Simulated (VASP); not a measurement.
# NbRu (Pm-3m) in VASP: relaxation of volume and atoms at fixed shape with r2SCAN

Aim: the relaxation of volume and atoms at fixed shape of NbRu with r2SCAN.

Program: VASP 6.6.1. These are calculated values, not measurements. Logs are shortened: lines on timing, memory, paths and dates and some standing lists are left out, and cuts for length are marked.

**1. The cell of the first run**

The structure is cubic, space group Pm-3m (No. 221). Conventional cell: a = 3.184 Å, b = 3.184 Å, c = 3.184 Å, α = 90.00°, β = 90.00°, γ = 90.00°. Within 3.6 Å of Nb (site symmetry m-3m) lie 8 Ru at 2.76 Å and 6 Nb at 3.18 Å. Ru (site symmetry m-3m) has 8 Nb at 2.76 Å and 6 Ru at 3.18 Å within 3.6 Å.

**2. Relaxation of volume and atoms at fixed shape, r2SCAN**

Input file POSCAR:

```
NbRu
1.0
    3.1840000000      0.0000000000      0.0000000000
    0.0000000000      3.1840000000      0.0000000000
    0.0000000000      0.0000000000      3.1840000000
Nb Ru
1 1
Direct
    0.0000000000      0.0000000000      0.0000000000
    0.5000000000      0.5000000000      0.5000000000
```

Input file INCAR.step1:

```
PREC = Accurate
ENCUT = 600
ISMEAR = -1
SIGMA = 0.1
LREAL = F
LASPH = T
NELM = 100
GGA = PE
ALGO = Normal
EDIFF = 1E-4
LWAVE = T
LCHARG = F
```

Input file INCAR.step2:

```
PREC = Accurate
ENCUT = 600
EDIFF = 1E-6
ISMEAR = -1
SIGMA = 0.1
LREAL = F
LASPH = T
NELM = 100
ALGO = Normal
ISIF = 8
LWAVE = F
LCHARG = F
METAGGA = R2SCAN
LMIXTAU = T
IBRION = 2
NSW = 80
EDIFFG = -0.01
ISTART = 1
```

Input file KPOINTS:

```
Automatic mesh
0
Gamma
  14 14 14
```

Potentials or basis: VASP PAW PBE potentials, release 64 (Nb_sv, Ru_pv).

The run is started by

```console
$ cat potpaw_PBE.64/Nb_sv/POTCAR potpaw_PBE.64/Ru_pv/POTCAR > POTCAR
$ cp INCAR.step1 INCAR
$ mpirun -np 1 vasp_std > vasp.out
$ cp INCAR.step2 INCAR
$ mpirun -np 1 vasp_std > vasp.out
```

OUTCAR:

```text
PREC = Accurate
   ENCUT = 600
   EDIFF = 1E-6
   ISMEAR = -1
   LREAL = F
   LASPH = T
   NELM = 100
   ISIF = 8
   METAGGA = R2SCAN
   IBRION = 2
   NSW = 80
   EDIFFG = -0.01
   ISTART = 1

 ion  position               nearest neighbor table
   1  0.000  0.000  0.000-   2 2.76   2 2.76   2 2.76   2 2.76   2 2.76   2 2.76   2 2.76   2 2.76

   2  0.500  0.500  0.500-   1 2.76   1 2.76   1 2.76   1 2.76   1 2.76   1 2.76   1 2.76   1 2.76

  LATTYP: Found a simple cubic cell.
 ALAT       =     3.1840000000

  Lattice vectors:

 A1 = (   3.1840000000,   0.0000000000,   0.0000000000)
 A2 = (   0.0000000000,   3.1840000000,   0.0000000000)
 A3 = (   0.0000000000,   0.0000000000,   3.1840000000)

Analysis of symmetry for initial positions (statically):
=====================================================================
 Subroutine PRICEL returns:
 Original cell was already a primitive cell.

 Routine SETGRP: Setting up the symmetry group for a
 simple cubic supercell.

 Subroutine GETGRP returns: Found 48 space group operations
 (whereof 48 operations were pure point group operations)
 out of a pool of 48 trial point group operations.

The static configuration has the point symmetry O_h .

Analysis of symmetry for dynamics (positions and initial velocities):
=====================================================================
 Subroutine PRICEL returns:
 Original cell was already a primitive cell.

 Routine SETGRP: Setting up the symmetry group for a
 simple cubic supercell.

 Subroutine GETGRP returns: Found 48 space group operations
 (whereof 48 operations were pure point group operations)
 out of a pool of 48 trial point group operations.

The dynamic configuration has the point symmetry O_h .

 Subroutine INISYM returns: Found 48 space group operations
 (whereof 48 operations are pure point group operations),
 and found     1 'primitive' translations

----------------------------------------------------------------------------------------

                                     Primitive cell

  volume of cell :      32.2789

  direct lattice vectors                    reciprocal lattice vectors
     3.184000000  0.000000000  0.000000000     0.314070352  0.000000000  0.000000000
     0.000000000  3.184000000  0.000000000     0.000000000  0.314070352  0.000000000
     0.000000000  0.000000000  3.184000000     0.000000000  0.000000000  0.314070352

  length of vectors
     3.184000000  3.184000000  3.184000000     0.314070352  0.314070352  0.314070352

  position of ions in fractional coordinates (direct lattice)
     0.000000000  0.000000000  0.000000000
     0.500000000  0.500000000  0.500000000

  ion indices of the primitive-cell ions
   primitive index   ion index
                 1           1
                 2           2

----------------------------------------------------------------------------------------

 KPOINTS: Automatic mesh

Automatic generation of k-mesh.
 Grid dimensions read from file:
 generate k-points for:   14   14   14

 Generating k-lattice:

  Cartesian coordinates                     Fractional coordinates (reciprocal lattice)
     0.022433597  0.000000000  0.000000000     0.071428571  0.000000000  0.000000000
     0.000000000  0.022433597  0.000000000     0.000000000  0.071428571  0.000000000
     0.000000000  0.000000000  0.022433597     0.000000000  0.000000000  0.071428571

  Length of vectors
     0.022433597  0.022433597  0.022433597

  Shift w.r.t. Gamma in fractional coordinates (k-lattice)
     0.000000000  0.000000000  0.000000000

 Subroutine IBZKPT returns following result:
 ===========================================

 Found    120 irreducible k-points:

 Following reciprocal coordinates:
            Coordinates               Weight
  0.000000  0.000000  0.000000      1.000000
  0.071429  0.000000  0.000000      6.000000
  0.142857  0.000000  0.000000      6.000000
  0.214286  0.000000  0.000000      6.000000
  0.285714  0.000000  0.000000      6.000000
  0.357143  0.000000  0.000000      6.000000
[... 16 lines left out ...]
  0.285714  0.214286  0.000000     24.000000
  0.357143  0.214286  0.000000     24.000000
 [... further k-points ...]
   k-points           NKPTS =    120   k-points in BZ     NKDIM =    120   number of bands    NBANDS=     17
   number of dos      NEDOS =    301   number of ions     NIONS =      2
   total plane-waves  NPLWV =  21952
   dimension x,y,z NGX =    28 NGY =   28 NGZ =   28
   dimension x,y,z NGXF=    56 NGYF=   56 NGZF=   56
   ions per type =               1   1
   NGX,Y,Z   is equivalent  to a cutoff of  14.62, 14.62, 14.62 a.u.
   NGXF,Y,Z  is equivalent  to a cutoff of  29.24, 29.24, 29.24 a.u.
 SYSTEM =  unknown system
   PREC   = accura    normal or accurate (medium, high low for compatibility)
   ISTART =      1    job   : 0-new  1-cont  2-samecut
   ICHARG =      0    charge: 1-file 2-atom 10-const
   ISPIN  =      1    spin polarized calculation?
   LNONCOLLINEAR =      F non collinear calculations
   LSORBIT =      F    spin-orbit coupling
   LASPH  =      T    aspherical Exc in radial PAW
   ENCUT  =  600.0 eV  44.10 Ry    6.64 a.u.   6.36  6.36  6.36*2*pi/ulx,y,z
   NELM   =    100;   NELMIN=  2; NELMDL=  0     # of ELM steps
   EDIFF  = 0.1E-05   stopping-criterion for ELM
   LREAL  =      F    real-space projection
   EDIFFG = -.1E-01   stopping-criterion for IOM
   NSW    =     80    number of steps for IOM
   IBRION =      2    ionic relax: 0-MD 1-quasi-New 2-CG
   NFREE  =      1    steps in history (QN), initial steepest desc. (CG)
   ISIF   =      8    stress and relaxation
   ISYM   =      2    0-nonsym 1-usesym 2-fastsym
   POTIM  = 0.5000    time-step for ionic-motion
   TEBEG  =    0.0;   TEEND  =   0.0 temperature during run
   PSTRESS=    0.0 pullay stress
   NELECT =      27.0000    total number of electrons
   NUPDOWN=      -1.0000    fix difference up-down
   EMIN   =  10.00;   EMAX   =-10.00  energy-range for DOS
   EFERMI =   0.00;   METHOD = LEGACY
   ISMEAR =    -1;   SIGMA  =   0.10  broadening in eV -4-tet -1-fermi 0-gaus
   EFERMI_NEDOS =   21; number of points for ismear=-14 and -15
   IALGO  =     38    algorithm
   IMIX   =      4    mixing-type and parameters
     AMIX     =   0.40;   BMIX     =  1.00
     AMIX_MAG =   1.60;   BMIX_MAG =  1.00
  volume/ion in A,a.u.               =      16.14       108.91
  Fermi-wavevector in a.u.,A,eV,Ry     =   1.542492  2.914888 32.372107  2.379283
  Thomas-Fermi vector in A             =   2.648289
   LORBIT       =      0    0 simple, 1 ext, 2 COOP (PROOUT), +10 PAW based schemes
   METAGGA = R2SCAN    functional components
   LHFCALC =     F    Hartree Fock is set to
   AEXX    =    0.0000 exact exchange contribution
   IVDW    =     0    specifies the selected vdW correction
   LEPSILON=     F    determine dielectric tensor
   LRPA    =     F    only Hartree local field effects (RPA)
 conjugate gradient relaxation of ions
 non-spin polarized calculation
  energy-cutoff  :      600.00
  volume of cell :       32.28
 maximum number of plane-waves:      1108
 NGX is ok and might be reduce to    28
   NGX = 13   NGY = 13   NGZ = 13

--------------------------------------- Ionic step        1  -------------------------------------------

 number of electron      27.0000003 magnetization

 Free energy of the ion-electron system (eV)
  ---------------------------------------------------
  ext. energy  EPLUGINS =         0.00000000
  ---------------------------------------------------
  free energy    TOTEN  =       -50.72470360 eV

  energy without entropy =      -50.62850123  energy(sigma->0) =      -50.67660242

------------------------ aborting loop because EDIFF is reached ----------------------------------------

  FORCE on cell =-STRESS in cart. coord.  units (eV):
  Direction    XX          YY          ZZ          XY          YZ          ZX
  --------------------------------------------------------------------------------------
  -------------------------------------------------------------------------------------
  Total       -1.0117676     -1.0117676     -1.0117676     -0.0000000      0.0000000     -0.0000000
  in kB      -50.2194755    -50.2194755    -50.2194755     -0.0000000      0.0000000     -0.0000000
  external PRESSURE =     -50.2194755 kB  Pullay stress =       0.0000000 kB

 VOLUME and BASIS-vectors are now :
 -----------------------------------------------------------------------------
  energy-cutoff  :      600.00
  volume of cell :       32.28
      direct lattice vectors                 reciprocal lattice vectors
     3.184000000  0.000000000  0.000000000     0.314070352  0.000000000  0.000000000
     0.000000000  3.184000000  0.000000000     0.000000000  0.314070352  0.000000000
     0.000000000  0.000000000  3.184000000     0.000000000  0.000000000  0.314070352
[... 73 lines left out ...]
 POSITION                                       TOTAL-FORCE (eV/Angst)
 -----------------------------------------------------------------------------------
      0.00000      0.00000      0.00000         0.000000      0.000000      0.000000
      1.58102      1.58102      1.58102         0.000000      0.000000      0.000000
 -----------------------------------------------------------------------------------
    total drift:                                0.000000      0.000000      0.000000

  FREE ENERGIE OF THE ION-ELECTRON SYSTEM (eV)
  ---------------------------------------------------
  free  energy   TOTEN  =       -50.7354751753 eV

  energy  without entropy=      -50.6422265780  energy(sigma->0) =      -50.68885088

--------------------------------------- Ionic step        4  -------------------------------------------

 number of electron      26.9999998 magnetization

 Free energy of the ion-electron system (eV)
  ---------------------------------------------------
  ext. energy  EPLUGINS =         0.00000000
  ---------------------------------------------------
  free energy    TOTEN  =       -50.73547928 eV

  energy without entropy =      -50.64228669  energy(sigma->0) =      -50.68888299

 E-fermi :  12.6953     XC(G=0): -14.4019

 val. band max:       12.6886806611   @ k =   0.4286   0.2143   0.0000
 cond. band min:      12.6954705731   @ k =   0.4286   0.4286   0.4286
 fundamental gap:      0.0067899120
 Fermi energy:        12.6953000692

 k-point     1 :       0.0000    0.0000    0.0000
  band No.  band energies     occupation
      1     -44.8113      2.00000
      2     -31.8695      2.00000
      3     -31.8695      2.00000
      4     -31.8695      2.00000
      5     -19.9390      2.00000
      6     -19.9390      2.00000
[... 9 lines left out ...]
     16      16.2649      0.00000
     17      16.2649      0.00000
[... 441 lines left out ...]
 k-point    24 :       0.3571    0.2143    0.0000
  band No.  band energies     occupation
      1     -44.7719      2.00000
      2     -31.9573      2.00000
      3     -31.9053      2.00000
      4     -31.8499      2.00000
      5     -20.2718      2.00000
      6     -20.0767      2.00000
[... 9 lines left out ...]
     16      13.9700      0.00001
     17      14.1845      0.00000

 [... further k-points ...]

------------------------ aborting loop because EDIFF is reached ----------------------------------------

  FORCE on cell =-STRESS in cart. coord.  units (eV):
  Direction    XX          YY          ZZ          XY          YZ          ZX
  --------------------------------------------------------------------------------------
  -------------------------------------------------------------------------------------
  Total        0.0004544      0.0004544      0.0004544      0.0000000      0.0000000      0.0000000
  in kB        0.0230384      0.0230384      0.0230384      0.0000000      0.0000000      0.0000000
  external PRESSURE =       0.0230384 kB  Pullay stress =       0.0000000 kB

 VOLUME and BASIS-vectors are now :
 -----------------------------------------------------------------------------
  energy-cutoff  :      600.00
  volume of cell :       31.60
      direct lattice vectors                 reciprocal lattice vectors
     3.161596765  0.000000000  0.000000000     0.316295870  0.000000000  0.000000000
     0.000000000  3.161596765  0.000000000     0.000000000  0.316295870  0.000000000
     0.000000000  0.000000000  3.161596765     0.000000000  0.000000000  0.316295870

 POSITION                                       TOTAL-FORCE (eV/Angst)
 -----------------------------------------------------------------------------------
      0.00000      0.00000      0.00000         0.000000      0.000000      0.000000
      1.58080      1.58080      1.58080         0.000000      0.000000      0.000000
 -----------------------------------------------------------------------------------
    total drift:                                0.000000      0.000000      0.000000

  FREE ENERGIE OF THE ION-ELECTRON SYSTEM (eV)
  ---------------------------------------------------
  free  energy   TOTEN  =       -50.7354792804 eV

  energy  without entropy=      -50.6422866936  energy(sigma->0) =      -50.68888299

 reached required accuracy - stopping structural energy minimisation
```

Run time: 24 min. Hardware: 1 thread of Oxide Virtual Turin-like, shared host; peak memory 0.2 GiB.

Results:

```yaml
Free_energy: -50.7355 eV
Relaxed_volume: 15.80 Å³/atom
Relaxed_cell: a = 3.162 Å, b = 3.162 Å, c = 3.162 Å, α = 90.00°, β = 90.00°, γ = 90.00°
Space_group_after_relaxing_to_0.1_Å: Pm-3m (No. 221)
Energy_gained_by_relaxing: 5.4 meV/atom
Ionic_steps: 4
Pressure_after_relaxing: 0.0 GPa
Band_gap_on_the_k_mesh: zero (an odd number of electrons rules out a gap without spin polarisation)
```

Step by step:
| step | energy change (eV) | largest force (eV/Å) | pressure (GPa) | volume (Å³) |
| --- | --- | --- | --- | --- |
| 1 | 0.0000 | 0.0000 | -5.02 | 32.28 |
| 2 | 0.0605 | 0.0000 | 14.69 | 29.97 |
| 3 | -0.0108 | 0.0000 | -0.11 | 31.62 |
| 4 | -0.0108 | 0.0000 | 0.00 | 31.60 |

Final structure:
```
Nb Ru
1.0
     3.16160    0.00000    0.00000
     0.00000    3.16160    0.00000
     0.00000    0.00000    3.16160
Nb Ru
1 1
Cartesian
  0.0000 0.0000 0.0000
  1.5808 1.5808 1.5808
```

Levels at points of the mesh, in eV from the Fermi level:
```tsv
k point	band 9	band 10	band 11	band 12	band 13	band 14	band 15	band 16	band 17
(0.00, 0.00, 0.00)	-6.10	-6.10	-2.50	-2.50	-2.50	0.93	0.93	3.57	3.57
(0.50, 0.00, 0.00)	-4.38	-4.01	-2.49	-2.47	-2.47	-1.49	-0.26	-0.26	1.11
(0.50, 0.50, 0.00)	-5.97	-4.26	-4.26	-0.22	0.16	0.98	0.98	1.41	3.45
(0.50, 0.50, 0.50)	-3.80	-3.80	-3.10	-3.10	-3.10	-0.13	-0.13	3.61	3.61
```

Caveat: the PAW data sets were made with another functional, which shifts forces and pressure a little.
